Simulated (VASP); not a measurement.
Wanted: the native input for a VASP 6.6.1 run.

* Task: single point
* Functional: r2SCAN
* Potentials or basis: VASP PAW PBE potentials, release 64 (La, Tl_d)
* Cutoff: 520 eV
* k mesh: 5 × 5 × 5
* Occupations: gaussian, width 0.1 eV
* Spin: no spin polarisation
* Dipole correction: no
* Further INCAR settings: ALGO = Normal; EDIFF = 1e-06; NBANDS = 19

The system is LaTl.

```
La Tl
1.0
     3.98109    0.00000    0.00000
     0.00000    3.98109    0.00000
     0.00000    0.00000    3.98109
La Tl
1 1
Direct
  0.00000 0.00000 0.00000
  0.50000 0.50000 0.50000
```

The input as run:

POSCAR

```
LaTl
1.0
    3.9810868509      0.0000000000      0.0000000000
    0.0000000000      3.9810868509      0.0000000000
    0.0000000000      0.0000000000      3.9810868509
La Tl
1 1
Direct
    0.0000000000      0.0000000000      0.0000000000
    0.5000000000      0.5000000000      0.5000000000
```

INCAR.step1

```
  PREC = Accurate
  ENCUT = 520
  ISMEAR = 0
  SIGMA = 0.1
  LREAL = F
  LASPH = T
  NELM = 100
  NBANDS = 19
  GGA = PE
  ALGO = Normal
  EDIFF = 1E-4
  LWAVE = T
  LCHARG = F
```

INCAR.step2

```
  PREC = Accurate
  ENCUT = 520
  EDIFF = 1E-6
  ISMEAR = 0
  SIGMA = 0.1
  LREAL = F
  LASPH = T
  NELM = 100
  ALGO = Normal
  ISIF = 2
  LWAVE = F
  LCHARG = F
  METAGGA = R2SCAN
  LMIXTAU = T
  NBANDS = 19
  ISTART = 1
```

KPOINTS

```
Automatic mesh
0
Gamma
  5 5 5
```

Potentials or basis: VASP PAW PBE potentials, release 64 (La, Tl_d).

Launch:

```sh
$ cat potpaw_PBE.64/La/POTCAR potpaw_PBE.64/Tl_d/POTCAR > POTCAR
$ cp INCAR.step1 INCAR
$ mpirun -np 1 vasp_std > vasp.out
$ cp INCAR.step2 INCAR
$ mpirun -np 1 vasp_std > vasp.out
```

It gave:

- Pressure: -0.1 GPa
- Band gap on the k mesh: none (metal or under the smearing width)

Caveat: the PAW data sets were made with another functional, which shifts forces and pressure a little.

Wall time 44 s on 1 thread of AMD EPYC 9R14 (Zen 4), on a shared host, peak memory 0.15 GiB.
